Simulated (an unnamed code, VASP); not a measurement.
# Cross-check of NiSO4 (Cmcm) between VASP and the unnamed code

Wanted: the spread between two codes on one cell, functional and k mesh. Of the first pair: The structure shown is the start of the unnamed-code relaxation below; VASP solves that cell, so the two are compared at the walk's first step.

Calculated with the unnamed code; plane waves, with VASP 6.6.1 beside it; PBEsol, DFT+U.

**1. The starting structure**

The cell holds 48 atoms: 8 Ni, 8 S and 32 O. Its edges and angles: a = 10.093 Å, b = 8.158 Å, c = 9.408 Å, α = 69.7°, β = 49.3°, γ = 61.0°.

**2. The unnamed code: relaxation, PBEsol, DFT+U**

The unnamed code runs on its PAW soft_1 files.

The two programs are compared at the cell with which this relaxation starts, whose forces are those of its first step.

input.yaml

```yaml
crystal:
  lattice:
    - [0.0, 7.8684516252, 6.3218675758]
    - [5.1569098159, 1.041e-07, 6.3218674454]
    - [5.1569098159, 7.8684515212, 1.304e-07]
  atoms:
    - { symbol: Ni, position: [0.0, 0.0, 0.0], spin: 2.0 }
    - { symbol: Ni, position: [0.0, 0.0, 0.5], spin: 2.0 }
    - { symbol: Ni, position: [0.5, 0.5, 0.0], spin: 2.0 }
    - { symbol: Ni, position: [0.5, 0.5, 0.5], spin: 2.0 }
    - { symbol: Ni, position: [0.25, 0.25, 0.25], spin: -2.0 }
    - { symbol: Ni, position: [0.25, 0.25, 0.75], spin: -2.0 }
    - { symbol: Ni, position: [0.75, 0.75, 0.25], spin: -2.0 }
    - { symbol: Ni, position: [0.75, 0.75, 0.75], spin: -2.0 }
    - { symbol: S, position: [0.0503243508, 0.6996756586, 0.3003243414] }
    - { symbol: S, position: [0.0503243508, 0.6996756586, 0.8003243414] }
    - { symbol: S, position: [0.5503243508, 0.1996756586, 0.3003243414] }
    - { symbol: S, position: [0.5503243508, 0.1996756586, 0.8003243414] }
    - { symbol: S, position: [0.4496756492, 0.8003243414, 0.1996756586] }
    - { symbol: S, position: [0.4496756492, 0.8003243414, 0.6996756586] }
    - { symbol: S, position: [0.9496756492, 0.3003243414, 0.1996756586] }
    - { symbol: S, position: [0.9496756492, 0.3003243414, 0.6996756586] }
    - { symbol: O, position: [0.0111145857, 0.2388854113, 0.0239622103] }
    - { symbol: O, position: [0.0111145857, 0.2388854113, 0.5239622103] }
    - { symbol: O, position: [0.5111145857, 0.7388854113, 0.0239622103] }
    - { symbol: O, position: [0.5111145857, 0.7388854113, 0.5239622103] }
    - { symbol: O, position: [0.4888854143, 0.2611145887, 0.4760377897] }
    - { symbol: O, position: [0.4888854143, 0.2611145887, 0.9760377897] }
    - { symbol: O, position: [0.9888854143, 0.7611145887, 0.4760377897] }
    - { symbol: O, position: [0.9888854143, 0.7611145887, 0.9760377897] }
    - { symbol: O, position: [0.2260377926, 0.5239622103, 0.2388854113] }
    - { symbol: O, position: [0.2260377926, 0.5239622103, 0.7388854113] }
    - { symbol: O, position: [0.7260377926, 0.0239622103, 0.2388854113] }
    - { symbol: O, position: [0.7260377926, 0.0239622103, 0.7388854113] }
    - { symbol: O, position: [0.2739622074, 0.9760377897, 0.2611145887] }
    - { symbol: O, position: [0.2739622074, 0.9760377897, 0.7611145887] }
    - { symbol: O, position: [0.7739622074, 0.4760377897, 0.2611145887] }
    - { symbol: O, position: [0.7739622074, 0.4760377897, 0.7611145887] }
    - { symbol: O, position: [0.0972186178, 0.3480712643, 0.1519287357] }
    - { symbol: O, position: [0.0972186178, 0.3480712643, 0.6519287357] }
    - { symbol: O, position: [0.5972186178, 0.8480712643, 0.1519287357] }
    - { symbol: O, position: [0.5972186178, 0.8480712643, 0.6519287357] }
    - { symbol: O, position: [0.0980712882, 0.8472186304, 0.1527813696] }
    - { symbol: O, position: [0.0980712882, 0.8472186304, 0.6527813696] }
    - { symbol: O, position: [0.5980712882, 0.3472186304, 0.1527813696] }
    - { symbol: O, position: [0.5980712882, 0.3472186304, 0.6527813696] }
    - { symbol: O, position: [0.4027813822, 0.1519287357, 0.3480712643] }
    - { symbol: O, position: [0.4027813822, 0.1519287357, 0.8480712643] }
    - { symbol: O, position: [0.9027813822, 0.6519287357, 0.3480712643] }
    - { symbol: O, position: [0.9027813822, 0.6519287357, 0.8480712643] }
    - { symbol: O, position: [0.4019287118, 0.6527813696, 0.3472186304] }
    - { symbol: O, position: [0.4019287118, 0.6527813696, 0.8472186304] }
    - { symbol: O, position: [0.9019287118, 0.1527813696, 0.3472186304] }
    - { symbol: O, position: [0.9019287118, 0.1527813696, 0.8472186304] }
magnetization:
  spin_polarized: true
  initial_magnetization: 0
  spin_locking: { lock_magnetization: hard }
basis:
  ecutwfc: 420
  xc_grid: 2
hamiltonian:
  xc: pbesol
  hubbard:
    sites: [{ species: Ni, l: d, u_eff: 4.0 }]
    projectors: ortho-atomic
  pseudopotentials: { kind: paw, paw: { folder: soft_1 }, xc_functional: pbe }
kpoints:
  mp_grid: { grid: [1, 1, 1] }
scf:
  occupations: { method: fermi_dirac, width: 0.01 }
  max_iter: 100
  lower_state_search: "off"
output:
  forces: true
relax:
  f_tol: 0.015
  max_steps: 120
  random_displacement: { amplitude: 0.06, seed: 9635 }
checkpoint:
  write: "../pristine.rattled.run"
  compress: false
  write_wavefunctions: false
  write_every: 100000
```

Started as:

```bash
> dft run input.yaml --threads 8 --pin off --max-ram 15073MiB --backend cpu --events-out ev --progress --plain --runs-dir out
```

Numbers of over 12 decimals in the logs are rounded to 6 here.

The log of the run:

```text
Engine: dft, aarch64-unknown-linux-gnu
Pseudopotentials: kind: paw
Pseudopotential: Ni, paw, valence charge 18, recommended cutoff 420 eV (normal), soft_1/Ni.paw
Pseudopotential: S, paw, valence charge 6, recommended cutoff 420 eV (normal), soft_1/S.paw
Pseudopotential: O, paw, valence charge 6, recommended cutoff 420 eV (normal), soft_1/O.paw
Functional definition: PBEsol
  exchange = pbesol_x
  correlation = pbesol_c
Crystal: 48 atoms, lattice volume = 513.044 Å³
Basis set: ecut = 420 eV, 10043 PW (Γ), exchange–correlation on 144×120×128 points (8 copies of the dense FFT grid, shifted against one another)
Bands: 240, of which v1, the nominal top of the filled ones, is band 192 counted from 1 (191 counted from 0)
Symmetry: 1 space group operations
k-points: 1
Non-local potential: Ni, projectors of the file, l = 0: 3, l = 1: 2, l = 2: 3, l = 3: 1
Non-local potential: S, projectors of the file, l = 0: 2, l = 1: 2, l = 2: 1
Non-local potential: O, projectors of the file, l = 0: 2, l = 1: 2, l = 2: 1
PAW form: soft (Blöchl's): semilocal exchange-correlation on the pseudo side does not see the compensation charge
PAW frozen core: Ni, regenerated for the run's functional, and the local potential with it (the file was generated under x = pbe(κ = 0.804, μ = 0.219515), c = pbe(β = 0.066725))
PAW frozen core: S, regenerated for the run's functional, and the local potential with it (the file was generated under x = pbe(κ = 0.804, μ = 0.219515), c = pbe(β = 0.066725))
PAW frozen core: O, regenerated for the run's functional, and the local potential with it (the file was generated under x = pbe(κ = 0.804, μ = 0.219515), c = pbe(β = 0.066725))
PAW one-centre angular grid: Ni, 590 points (default); XC on 64 Gauss nodes
PAW one-centre angular grid: S, 110 points (default); XC on 64 Gauss nodes
PAW one-centre angular grid: O, 110 points (default); XC on 64 Gauss nodes
Initial density: superposition of atomic densities (chi_scale 0.1, normalization cell, long waves kept (reshape's long-wave potential 0.15 eV rms))
Starting moments: Σ|m| = 16 μB on 8 of 48 sites
Initial wavefunctions: pseudopotential atomic-orbital guess
Functional: x = pbesol(κ = 0.804, μ = 0.123457), c = pbesol(β = 0.046)
SCF iter   1: F=—  HF=-71548.485031 eV  |F-HF|=—  |Δ(HF+E_count)|=         —  Δρ=2.25e-1 (↑2.24e-1 ↓2.25e-1)  dr2=7.21e2  dr2_m=6.33e1  M=0.000 μB ∫|m|=1.618 μB  β_m=0.30  ethr=3.10e-3  ⟨swp⟩=6.0  Hψ=2084  notcnv=0  defer=8
preconditioner: auto → Resta (q_TF=auto, 2.600 Å⁻¹)  ε∞=4.3  [insulator: Δε(μ)=0.039 eV  Ē_g=16.143 eV  σ=0.010 eV  W_gap=0.75  n_scr=158 (ndim 8)  ℏωp=29.3 eV  f_vac=0.049  D(μ)=43.44/eV (n_scr^D=492)  ε∞_Penn≈4.3]
spin=Collinear: Resta preconditioning applied to the charge; magnetization (m = ρ↑ − ρ↓) channel mixes plain (no charge-response kernel on spin).
SCF iter   2: F=—  HF=-71435.862812 eV  |F-HF|=—  |Δ(HF+E_count)|=    1.13e2  Δρ=7.06e-2 (↑6.97e-2 ↓7.06e-2)  dr2=5.50e1  dr2_m=2.86e0  M=0.000 μB ∫|m|=13.730 μB  β_m=0.28  ethr=3.10e-3  ⟨swp⟩=4.0  Hψ=1142  notcnv=0  defer=80
SCF iter   3: F=—  HF=-71426.990994 eV  |F-HF|=—  |Δ(HF+E_count)|=    8.87e0  Δρ=3.80e-2 (↑3.79e-2 ↓3.80e-2)  dr2=1.96e1  dr2_m=1.32e0  M=0.000 μB ∫|m|=13.480 μB  β_m=0.55  ethr=3.10e-3  ⟨swp⟩=3.0  Hψ=968  notcnv=0  defer=80
SCF iter   4: F=—  HF=-71431.548627 eV  |F-HF|=—  |Δ(HF+E_count)|=    4.56e0  Δρ=2.97e-2 (↑2.87e-2 ↓2.97e-2)  dr2=6.75e0  dr2_m=1.26e0  M=0.000 μB ∫|m|=15.230 μB  β_m=0.67  ethr=3.10e-3  ⟨swp⟩=3.0  Hψ=952  notcnv=0  defer=78
SCF iter   5: F=—  HF=-71432.710389 eV  |F-HF|=—  |Δ(HF+E_count)|=    1.16e0  Δρ=2.00e-2 (↑2.00e-2 ↓1.89e-2)  dr2=4.09e0  dr2_m=4.84e-1  M=0.000 μB ∫|m|=15.250 μB  β_m=0.62  ethr=1.76e-3  ⟨swp⟩=3.0  Hψ=759  notcnv=0  defer=78
SCF iter   6: F=—  HF=-71432.391912 eV  |F-HF|=—  |Δ(HF+E_count)|=   3.18e-1  Δρ=1.03e-2 (↑9.58e-3 ↓1.03e-2)  dr2=1.01e0  dr2_m=1.73e-1  M=0.000 μB ∫|m|=15.308 μB  β_m=0.65  ethr=1.06e-3  ⟨swp⟩=2.5  Hψ=788  notcnv=0  defer=78
SCF iter   7: F=—  HF=-71432.264710 eV  |F-HF|=—  |Δ(HF+E_count)|=   1.27e-1  Δρ=5.06e-3 (↑5.06e-3 ↓4.41e-3)  dr2=2.39e-1  dr2_m=4.21e-2  M=0.000 μB ∫|m|=15.275 μB  β_m=0.57  ethr=2.63e-4  ⟨swp⟩=3.0  Hψ=798  notcnv=0  defer=78
SCF iter   8: F=—  HF=-71432.222324 eV  |F-HF|=—  |Δ(HF+E_count)|=   4.24e-2  Δρ=2.50e-3 (↑2.40e-3 ↓2.50e-3)  dr2=7.36e-2  dr2_m=1.43e-2  M=0.000 μB ∫|m|=15.256 μB  β_m=0.79  ethr=6.23e-5  ⟨swp⟩=3.0  Hψ=948  notcnv=0  defer=78
SCF iter   9: F=—  HF=-71432.209208 eV  |F-HF|=—  |Δ(HF+E_count)|=   1.31e-2  Δρ=7.41e-4 (↑6.67e-4 ↓7.41e-4)  dr2=6.00e-3  dr2_m=3.44e-4  M=0.000 μB ∫|m|=15.244 μB  β_m=0.75  ethr=1.92e-5  ⟨swp⟩=3.0  Hψ=709  notcnv=0  defer=78
[...]
Free energy (F): -71435.113551 eV
Harris-Foulkes:  -71435.113551 eV  (|F-HF|=1.28e-8)
Internal energy: -71435.113551 eV  (E = F + TS)
E sigma→0 (E₀):  -71435.113551 eV
Fermi energy:    7.607266 (↑ 7.607256, ↓ 7.607278) eV
--- Per-component energies (eV) ---
  E_band       = -4544.478019
  E_kinetic    = 8990.333204
  E_local      = -47167.504002  (includes V_loc(G=0)·N_el)
  E_nonlocal   = 1069.488939
  E_hartree    = 21808.866103
  E_xc         = -3839.442397
  E_vxc        = -4695.382397  (∫ρ·V_xc dr)
  E_hubbard    = 4.873454  (on-site DFT+U / exact-exchange correction)
  E_vhub       = -123.111449  (the Hubbard potential's part of the band-sum identity)
  E_paw        = -22748.959533  (= ΣΔE_a)
  E_vpaw       = -6236.062783  (= ΣTr[D̂ρ^β])
  E_aug_tail   = 0.031640  (compensation charges beyond the density's cutoff)
  E_ewald      = -29556.004081
  E_core_change = 3.203122  (= ΣΔE_core)
  E_smearing   = -0.000000  (= −TS)
  E_closure    = 0.000000  (closes the sum)
  Σ components = -71435.113551   (vs F -71435.113551, Δ=0.00e0)
--- Forces (eV/Å), atoms counted from 1 ---
  atom   1  Ni    -0.00008981     0.00047995    -0.00037635
  atom   2  Ni    -0.00093819    -0.00021430     0.00023477
  atom   3  Ni     0.00010694    -0.00015119    -0.00057960
  atom   4  Ni    -0.00059004     0.00106737     0.00052487
  atom   5  Ni     0.00033321     0.00010297    -0.00099790
  atom   6  Ni     0.00011535     0.00013202    -0.00100004
  atom   7  Ni    -0.00010857    -0.00089395     0.00008594
  atom   8  Ni    -0.00038025     0.00056808    -0.00003245
  atom   9  S     -0.00073446    -0.00123993     0.00061454
  atom  10  S     -0.00106185     0.00129603    -0.00258137
  atom  11  S     -0.00059210     0.00024221    -0.00035317
  atom  12  S     -0.00122271    -0.00155847    -0.00025025
  atom  13  S     -0.00067111     0.00025235     0.00107984
  atom  14  S     -0.00089088     0.00067896     0.00012812
  atom  15  S      0.00042912    -0.00010474     0.00067147
  atom  16  S      0.00023954     0.00031540    -0.00061283
  atom  17  O      0.00005932    -0.00195348     0.00200611
  atom  18  O      0.00050211    -0.00022083     0.00002687
  atom  19  O      0.00111853     0.00005890    -0.00155827
  atom  20  O     -0.00008072    -0.00039546     0.00050789
  atom  21  O     -0.00006339     0.00069773     0.00022900
  atom  22  O     -0.00095427     0.00071002    -0.00077171
  atom  23  O      0.00010342     0.00067251    -0.00093506
  atom  24  O     -0.00100699    -0.00023485    -0.00032788
[...]
atom  41  O      0.00213018    -0.00122744     0.00012854
  atom  42  O      0.00039720    -0.00130980    -0.00110477
  atom  43  O      0.00075890    -0.00154657    -0.00108896
  atom  44  O      0.00062573    -0.00075196    -0.00063385
  atom  45  O     -0.00031720     0.00121539     0.00094263
  atom  46  O      0.00066927     0.00145409     0.00071118
  atom  47  O     -0.00028655     0.00059209    -0.00041388
  atom  48  O     -0.00104333     0.00121937    -0.00016601
  max |Σ_I F_I| component: 2.98e-5 eV/Å
Occupation matrices written to <dir>
--- Relaxed structure (5 steps of the walk, 5 accepted, 0 SCFs on fresh bases) ---
  F+E_penalty+E_count = -71435.11355098 eV   max|allowed force component| = 2.582e-3 eV/Å
  atoms:
    - { symbol: Ni, position: [-0.000296938, 0.000485453, -0.000238667] }
    - { symbol: Ni, position: [-0.00026117, 0.000498453, 0.499765] }
    - { symbol: Ni, position: [0.499777, 0.500498, -0.000285307] }
    - { symbol: Ni, position: [0.499664, 0.500496, 0.499760] }
    - { symbol: Ni, position: [0.249765, 0.250494, 0.249709] }
    - { symbol: Ni, position: [0.249701, 0.250499, 0.749760] }
    - { symbol: Ni, position: [0.749742, 0.750422, 0.249805] }
    - { symbol: Ni, position: [0.749715, 0.750546, 0.749709] }
    - { symbol: S, position: [0.050013, 0.700241, 0.299968] }
    - { symbol: S, position: [0.049929, 0.700286, 0.799996] }
    - { symbol: S, position: [0.549970, 0.200197, 0.299984] }
    - { symbol: S, position: [0.549958, 0.200298, 0.799964] }
    - { symbol: S, position: [0.449499, 0.800675, 0.199517] }
    - { symbol: S, position: [0.449472, 0.800739, 0.699519] }
    - { symbol: S, position: [0.949479, 0.300673, 0.199556] }
    - { symbol: S, position: [0.949506, 0.300755, 0.699475] }
    - { symbol: O, position: [0.010924, 0.239202, 0.024013] }
    - { symbol: O, position: [0.010973, 0.239259, 0.523928] }
    - { symbol: O, position: [0.510975, 0.739256, 0.023925] }
    - { symbol: O, position: [0.510907, 0.739279, 0.523972] }
    - { symbol: O, position: [0.488461, 0.261687, 0.475554] }
    - { symbol: O, position: [0.488503, 0.261775, 0.975512] }
    - { symbol: O, position: [0.988540, 0.761728, 0.475519] }
    - { symbol: O, position: [0.988484, 0.761701, 0.975568] }
    - { symbol: O, position: [0.225589, 0.524695, 0.238491] }
    - { symbol: O, position: [0.225469, 0.524698, 0.738520] }
    - { symbol: O, position: [0.725529, 0.024634, 0.238556] }
    - { symbol: O, position: [0.725507, 0.024731, 0.738509] }
    - { symbol: O, position: [0.273977, 0.976266, 0.260964] }
    - { symbol: O, position: [0.273910, 0.976297, 0.761014] }
    - { symbol: O, position: [0.773922, 0.476238, 0.261031] }
    - { symbol: O, position: [0.773963, 0.476334, 0.760898] }
    - { symbol: O, position: [0.097047, 0.348494, 0.151689] }
    - { symbol: O, position: [0.097088, 0.348550, 0.651613] }
    - { symbol: O, position: [0.597098, 0.848393, 0.151707] }
    - { symbol: O, position: [0.597031, 0.848584, 0.651653] }
    - { symbol: O, position: [0.097821, 0.847783, 0.152410] }
    - { symbol: O, position: [0.097755, 0.847863, 0.652490] }
    - { symbol: O, position: [0.597807, 0.347741, 0.152443] }
    - { symbol: O, position: [0.597787, 0.347833, 0.652401] }
    - { symbol: O, position: [0.402476, 0.152321, 0.347748] }
    - { symbol: O, position: [0.402412, 0.152465, 0.847796] }
    - { symbol: O, position: [0.902485, 0.652370, 0.347804] }
    - { symbol: O, position: [0.902396, 0.652477, 0.847771] }
    - { symbol: O, position: [0.401597, 0.653140, 0.347072] }
    - { symbol: O, position: [0.401676, 0.653173, 0.847051] }
    - { symbol: O, position: [0.901662, 0.153128, 0.347107] }
    - { symbol: O, position: [0.901635, 0.153253, 0.847068] }
```

Wall time 43 s (8 threads of Arm Neoverse N1, shared host); peak memory 1.1 GiB.

(Part 1 of 2 ends here.)

[Lines on the potential files, build, host, timing and source positions are cut from VASP's logs without a mark.]

[Logs are printed without paths, hosts, clocks, repeated set-up lines and the standing remarks that a program may print on its own settings, such as how far it seeks lower states.]

[Hosts, paths, dates, database ids (printed as entryN), source tags and the programs' standing remarks are cut or masked in the printed files.]

[VASP runs that did not converge can be left out without a line of their own.]
